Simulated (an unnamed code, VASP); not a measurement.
# TiP (P6_3/mmc): VASP beside the unnamed code, part 2 of 2

Aim: how closely do two programs agree when they are given the same cell, functional and k mesh? The cell is taken from a series of runs on this material, whose earlier steps may have relaxed, scaled, displaced or heated it; both programs get it as it stands.

VASP 6.6.1 and the unnamed code.

So far: Starting point; VASP: relaxation of cell and atoms, PBE.

## 3. The unnamed code: relaxation of cell and atoms, PBE

Level of this step: the unnamed code beside VASP: Kohn-Sham DFT, plane waves, PBE (unnamed code).

The unnamed code runs on its default PAW (the set named soft_2) files.

The same cell, functional, mesh and smearing now go to the unnamed code.

File input.yaml:

```yaml
crystal:
  lattice:
    - [3.4991435, 0.0, 0.0]
    - [-1.7495718, 3.0303472, 0.0]
    - [0.0, 0.0, 11.6818402]
  atoms:
    - { symbol: Ti, position: [0.33333333, 0.66666667, 0.38348482] }
    - { symbol: Ti, position: [0.66666667, 0.33333333, 0.88348482] }
    - { symbol: Ti, position: [0.66666667, 0.33333333, 0.61651518] }
    - { symbol: Ti, position: [0.33333333, 0.66666667, 0.11651518] }
    - { symbol: P, position: [0.66666667, 0.33333333, 0.25] }
    - { symbol: P, position: [0.33333333, 0.66666667, 0.75] }
    - { symbol: P, position: [0.0, 0.0, 0.5] }
    - { symbol: P, position: [0.0, 0.0, 0.0] }
basis:
  ecutwfc: 420
  xc_grid: 2
hamiltonian:
  xc: pbe
kpoints:
  mp_grid: { grid: [13, 13, 4] }
scf:
  occupations: { method: fermi_dirac, width: 0.05 }
  max_iter: 150
output:
  forces: true
  stress: true
relax:
  f_tol: 0.01
  max_steps: 60
  cell: {}
checkpoint:
  write: "../pbe.run"
  compress: false
  write_wavefunctions: false
  write_every: 100000
```

Launch:

```sh
$ dft run input.yaml --threads 1 --pin off --max-ram 2355MiB --backend cpu --events-out ev --progress --plain --runs-dir out
```

Numbers of over 12 decimals in the logs are rounded to 6 here.

Log:

```text
Engine: dft, x86_64-unknown-linux-gnu
Pseudopotentials: kind: paw
Pseudopotential: Ti, paw, valence charge 12, recommended cutoff 420 eV (normal), Ti.paw
Pseudopotential: P, paw, valence charge 5, recommended cutoff 420 eV (normal), P.paw
Functional definition: PBE
  parameter kappa = 0.804
  parameter beta = 0.066725
  exchange = pbe_x(kappa = kappa, mu = beta*pi^2/3)
  correlation = pbe_c(beta = beta)
Crystal: 8 atoms, lattice volume = 123.870 Å³
Basis set: ecut = 420 eV, 2397 PW (Γ), exchange–correlation on 48×48×160 points (8 copies of the dense FFT grid, shifted against one another)
Bands: 42, of which v1, the nominal top of the filled ones, is band 34 counted from 1 (33 counted from 0)
Symmetry: 24 space group operations
Space group: P63/mmc (ITA 194), of the structure as read, at distance tolerance 5.0e-5 Å
k-points: 63 of 676
Non-local potential: Ti, projectors of the file, l = 0: 3, l = 1: 2, l = 2: 3, l = 3: 1
Non-local potential: P, projectors of the file, l = 0: 2, l = 1: 2, l = 2: 2
PAW form: soft (Blöchl's): semilocal exchange-correlation on the pseudo side does not see the compensation charge
PAW one-centre angular grid: Ti, 590 points (default); XC on 64 Gauss nodes
PAW one-centre angular grid: P, 110 points (default); XC on 64 Gauss nodes
Initial density: superposition of atomic densities (neutral atoms: chi_scale 0, normalization atom), corrected by the library's trained network
Initial wavefunctions: pseudopotential atomic-orbital guess
Functional: x = pbe(κ = 0.804, μ = 0.219515), c = pbe(β = 0.066725)
SCF iter   1: F=—  HF=-13031.110953 eV  |F-HF|=—  |Δ(HF+E_count)|=         —  Δρ=1.88e-3  dr2=2.25e-3  ethr=1.77e-3  ⟨swp⟩=6.4  Hψ=11125  notcnv=0
preconditioner: auto → Kerker (q_TF=auto, 2.469 Å⁻¹)  [metal: Δε(μ)=0.019 eV  Ē_g=5.980 eV  σ=0.050 eV  W_gap=0.09  n_scr=38 (ndim 8)  ℏωp=20.0 eV  f_vac=0.000  D(μ)=3.73/eV (n_scr^D=26)]
SCF iter   2: F=—  HF=-13031.110668 eV  |F-HF|=—  |Δ(HF+E_count)|=   2.86e-4  Δρ=1.17e-3  dr2=9.72e-4  ethr=3.31e-6  ⟨swp⟩=2.8  Hψ=4552  notcnv=0  defer=1
SCF iter   3: F=—  HF=-13031.111214 eV  |F-HF|=—  |Δ(HF+E_count)|=   5.47e-4  Δρ=1.34e-4  dr2=1.82e-5  ethr=1.43e-6  ⟨swp⟩=2.0  Hψ=3774  notcnv=0  defer=1
SCF iter   4: F=—  HF=-13031.111221 eV  |F-HF|=—  |Δ(HF+E_count)|=   6.39e-6  Δρ=4.95e-5  dr2=3.46e-6  ethr=2.68e-8  ⟨swp⟩=2.3  Hψ=4078  notcnv=0  defer=1
SCF iter   5: F=—  HF=-13031.111221 eV  |F-HF|=—  |Δ(HF+E_count)|=   4.50e-7  Δρ=1.18e-5  dr2=2.05e-7  ethr=5.08e-9  ⟨swp⟩=2.0  Hψ=3772  notcnv=0  defer=1
SCF iter   6: F=-13031.111221 eV  HF=-13031.111221 eV  |F-HF|=5.92e-9  |Δ(HF+E_count)|=   2.39e-8  Δρ=2.06e-6  dr2=9.85e-9  ethr=1.47e-10  ⟨swp⟩=4.5  Hψ=8417  notcnv=0
SCF 1 converged in 6 iterations: F = -13031.111221 eV  dr2 = 9.85e-9
  greatest PAW one-centre occupation: 0.999 electrons in one spin orbital (limit 2), on the Ti atom at site 2 (counted from 0), in its partial waves of l = 0
relax step   1: F+E_penalty+E_count = -13031.11122133 eV  Δ(F+E_penalty+E_count) = +0.000e0 eV  max|allowed force component| = 3.940e-2 eV/Å  Δτ_max = 0.0000 Å  P = +0.300 GPa  Ω = 123.870 Å³  (6 SCF iters, dr2 threshold 1.00e-7 eV, accepted)
[...]
relax step   2: F+E_penalty+E_count = -13031.11160799 eV  Δ(F+E_penalty+E_count) = -3.867e-4 eV  max|allowed force component| = 1.613e-2 eV/Å  Δτ_max = 0.0025 Å  P = -0.085 GPa  Ω = 124.151 Å³  energy of the carried Pulay correction = -3.981e-5 eV  (6 SCF iters, dr2 threshold 8.00e-7 eV, accepted)
[...]
relax step   3: F+E_penalty+E_count = -13031.11210756 eV  Δ(F+E_penalty+E_count) = -4.996e-4 eV  max|allowed force component| = 1.308e-3 eV/Å  Δτ_max = 0.0007 Å  P = +0.018 GPa  Ω = 124.088 Å³  energy of the carried Pulay correction = -3.089e-5 eV  (6 SCF iters, dr2 threshold 4.46e-7 eV, accepted)
[...]
relax step   4: F+E_penalty+E_count = -13031.11213949 eV  Δ(F+E_penalty+E_count) = -3.193e-5 eV  max|allowed force component| = 1.306e-3 eV/Å  Δτ_max = 0.0000 Å  P = +0.018 GPa  Ω = 124.088 Å³  stress off target by 2.28e-2 GPa  SCF on the basis re-selected at this cell (its energy is not comparable with the rows above)  (8 SCF iters)
basis re-selected at this cell: Δ(F+E_penalty+E_count) = -3.193e-5 eV, ΔP = +0.000 GPa vs the last step (what re-selecting the basis moved, of the pressure what is left beyond the Pulay correction that the steps carried, after the strain that the cell walked since its last selection, with what the two solves' SCF thresholds leave and, on support functions, any second-order correction that the steps lacked; it is no m [...]
SCF converged after 8 iterations
Free energy (F): -13031.112139 eV
Harris-Foulkes:  -13031.112139 eV  (|F-HF|=0.00e0)
Internal energy: -13031.082856 eV  (E = F + TS)
E sigma→0 (E₀):  -13031.097498 eV
Entropy (-TS):   -0.029283 eV (-3.660 meV/atom)
Fermi energy:    12.558644 eV
--- Per-component energies (eV) ---
  E_band       = -578.622306
  E_kinetic    = 1382.194565
  E_local      = -3872.853150  (includes V_loc(G=0)·N_el)
  E_nonlocal   = 166.065322
  E_hartree    = 1600.319134
  E_xc         = -643.794602
  E_vxc        = -741.627950  (∫ρ·V_xc dr)
  E_paw        = -6467.671420  (= ΣΔE_a)
  E_vpaw       = -713.039853  (= ΣTr[D̂ρ^β])
  E_aug_tail   = 0.000490  (compensation charges beyond the density's cutoff)
  E_ewald      = -5195.343195
  E_smearing   = -0.029283  (= −TS)
  E_closure    = 0.000000  (closes the sum)
  Σ components = -13031.112139   (vs F -13031.112139, Δ=0.00e0)
--- Forces (eV/Å), atoms counted from 1 ---
  atom   1  Ti     0.00000000     0.00000000     0.00130592
  atom   2  Ti    -0.00000000    -0.00000000     0.00130592
  atom   3  Ti    -0.00000000    -0.00000000    -0.00130592
  atom   4  Ti     0.00000000     0.00000000    -0.00130592
  atom   5  P      0.00000000    -0.00000000     0.00000000
  atom   6  P     -0.00000000     0.00000000     0.00000000
  atom   7  P     -0.00000000    -0.00000000     0.00000000
  atom   8  P      0.00000000    -0.00000000     0.00000000
  max |Σ_I F_I| component: 9.25e-18 eV/Å
--- Stress (GPa, compression-positive) ---
        0.022791      -0.000000       0.000000
        0.000000       0.022791       0.000000
        0.000000       0.000000       0.008739
  P = ⅓ Tr σ = 0.0181 GPa (0.181 kbar)
--- Relaxed structure (3 steps of the walk, 3 accepted, 1 SCFs on fresh bases) ---
  F+E_penalty+E_count = -13031.11213949 eV   max|allowed force component| = 1.306e-3 eV/Å   (the final SCF, on the basis selected at the relaxed cell)
  cell:  # Å, volume = 124.0876 Å³
    - [3.496726, 2.8847568890578503e-8, 0.0]
    - [-1.748363, 3.028254, 0.0]
    - [0.0, 0.0, 11.718570]
  atoms:
    - { symbol: Ti, position: [0.333333, 0.666667, 0.383643] }
    - { symbol: Ti, position: [0.666667, 0.333333, 0.883643] }
    - { symbol: Ti, position: [0.666667, 0.333333, 0.616357] }
    - { symbol: Ti, position: [0.333333, 0.666667, 0.116357] }
    - { symbol: P, position: [0.666667, 0.333333, 0.250000] }
    - { symbol: P, position: [0.333333, 0.666667, 0.750000] }
    - { symbol: P, position: [0, 0, 0.500000] }
    - { symbol: P, position: [0, 0, 0] }
```

Wall time 51 s (1 thread of Intel Xeon Platinum 8488C (Sapphire Rapids), shared host); peak memory 0.6 GiB.

In the SCF lines HF is the Harris–Foulkes energy and dr2 the Hartree energy of the density residual, in eV; the loop may stop once dr2 is under the threshold and the program's other checks hold. Hψ counts applications of the Hamiltonian.

## 4. Differences

Known differences besides the potentials themselves: the cutoff is 420 eV in the unnamed code and 500 eV in VASP; the unnamed code adds a Pulay correction to the stress that steers its cell, VASP none. Total energies have different zeros and are not compared.

The two programs side by side:

```csv
quantity,unnamed code,VASP,difference
volume (Å³),124.09,124.08,+0.00 %
"edge a after relaxation, in the typed setting (Å)",3.497,3.497,+0.00 %
"edge c after relaxation, in the typed setting (Å)",11.719,11.717,+0.01 %
```

## 5. Results

- difference in edge c after relaxation, in the typed setting (relaxation of cell and atoms, PBE): 0.011 %

What this shows: The difference in edge c after relaxation, in the typed setting is 0.011 % (relaxation of cell and atoms, PBE), within the 1.2 % picked in this series as the mark of a large difference, as far as the stopping tolerances let one tell. How closely two codes agree says nothing of how well the functional describes the real material.

[Lines on the potential files, build, host, timing and source positions are cut from VASP's logs without a mark.]

[Logs are printed without paths, hosts, clocks, repeated set-up lines and the standing remarks that a program may print on its own settings, such as how far it seeks lower states.]

[Hosts, paths, dates, database ids (printed as entryN), source tags and the programs' standing remarks are cut or masked in the printed files.]

[VASP runs that did not converge can be left out without a line of their own.]
